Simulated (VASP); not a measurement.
## MoW under changes of volume

One of the cells (15.547 Å³/atom); the others are scaled copies at fixed shape and fractional positions:

```xyz
2
Lattice="1.5738 -2.2328 0.0000 1.5738 2.2328 0.0000 0.0000 0.0000 4.4242" Properties=species:S:1:pos:R:3 pbc="T T T"
W     1.5738    0.0000    2.2121
Mo    0.0000    0.0000    0.0000
```

The cell comes from a database or a generator and needn't be the stable form of this composition.

```yaml
Program: VASP 6.6.1
Functional: PBEsol
Potentials_or_basis: VASP PAW PBE potentials, release 64 (W_sv, Mo_sv)
Cutoff: 520 eV
k_mesh: 8 × 8 × 6
Occupations: fermi-dirac, width 0.05 eV
Spin: no spin polarisation
```

```tsv
volume (Å³/atom)	energy over the lowest point (meV/atom)	pressure (GPa)
14.925	25.33	13.5
15.236	6.12	6.4
15.547	0.00	0.0
15.858	?	?
16.169	21.70	-10.9
```

**Question.** What does the run at 15.858 Å³/atom give?

**Answer.** Energy over the lowest point 5.58 meV/atom; pressure -5.7 GPa.

Worked out: A Birch-Murnaghan fit of order 2 (a polynomial in V^(-2/3)) to the other rows has its minimum at 15.55 Å³/atom with B0 = V·E''(V) = 302 GPa at fixed shape and positions, which overstates the stiffness. It gives 5.53 meV/atom at 15.858 Å³/atom, against the run's 5.58, and -dE/dV = -5.7 GPa, against -5.7.

Energies are extrapolated to zero smearing.

Caveats: the PAW data sets were made with another functional, which shifts forces and pressure a little.

Run times: 5 timed runs behind this (PBEsol equation of state; inputs of 2 atoms) took 17 to 22 s of wall time each (median 20 s), on one MPI rank of Intel Xeon 6975P-C (Granite Rapids). Launch command: `mpirun -np 1 vasp_std > vasp.out`. The hosts were shared with other jobs, which can slow a run.
